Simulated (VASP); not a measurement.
A run of VASP 6.6.1 is set up as follows.

File POSCAR:

```
CaMg
1.0
    3.6681185438      0.0000000000      0.0000000000
   -1.8340592719      3.1766838430      0.0000000000
    0.0000000000      0.0000000000      5.6222980000
Ca Mg
1 1
Direct
    0.0000000000      0.0000000000      0.5000000000
    0.6666666667      0.3333333333      0.0000000000
```

The input INCAR.step1:

```
ALGO = Normal
EDIFF = 1E-8
EDIFFG = -0.002
ENCUT = 600
IBRION = 2
ISIF = 3
ISMEAR = 1
LASPH = True
LCHARG = False
LMIXTAU = True
LREAL = False
LWAVE = False
METAGGA = R2SCAN
NELM = 80
NSW = 40
PREC = Accurate
SIGMA = 0.1
```

INCAR.step2

```
ALGO = Normal
EDIFF = 1E-8
ENCUT = 600
IBRION = 6
ISIF = 2
ISMEAR = 1
LASPH = True
LCHARG = False
LMIXTAU = True
LREAL = False
LWAVE = False
METAGGA = R2SCAN
NELM = 80
NFREE = 2
NSW = 1
POTIM = 0.015
PREC = Accurate
SIGMA = 0.1
```

File KPOINTS:

```
k-points
0
Gamma
  6 6 4
```

Potentials or basis: VASP PAW PBE potentials, release 64 (Ca_sv, Mg).

Run with:

```bash
$ cat potpaw_PBE.64/Ca_sv/POTCAR potpaw_PBE.64/Mg/POTCAR > POTCAR
$ cp INCAR.step1 INCAR
$ mpirun -np 1 vasp_std > vasp.out
$ cp CONTCAR POSCAR
$ cp INCAR.step2 INCAR
$ mpirun -np 1 vasp_std > vasp.out
```

Question: Predict the highest phonon frequency at Γ, LO-TO splitting left out.

Answer: 219 cm⁻¹.

Question: What does it give for the relaxed volume?

Answer: 33.59 Å³/atom.

Question: Predict the space group after relaxing (to 0.05 Å).

Answer: P-6m2 (No. 187).

Final structure:
```
CELL_PARAMETERS angstrom
3.84621 0.00000 0.00000
-1.92310 3.33091 0.00000
0.00000 0.00000 5.24338
ATOMIC_POSITIONS crystal
Ca 0.00000 0.00000 0.50000
Mg 0.66667 0.33333 0.00000
```

Caveat: the PAW data sets were made with another functional, which shifts forces and pressure a little.

Timing: the r2SCAN phonon run behind this took 21 min of wall time on one MPI rank of Intel Xeon Platinum 8488C (Sapphire Rapids). The host was shared, so the time is rough.
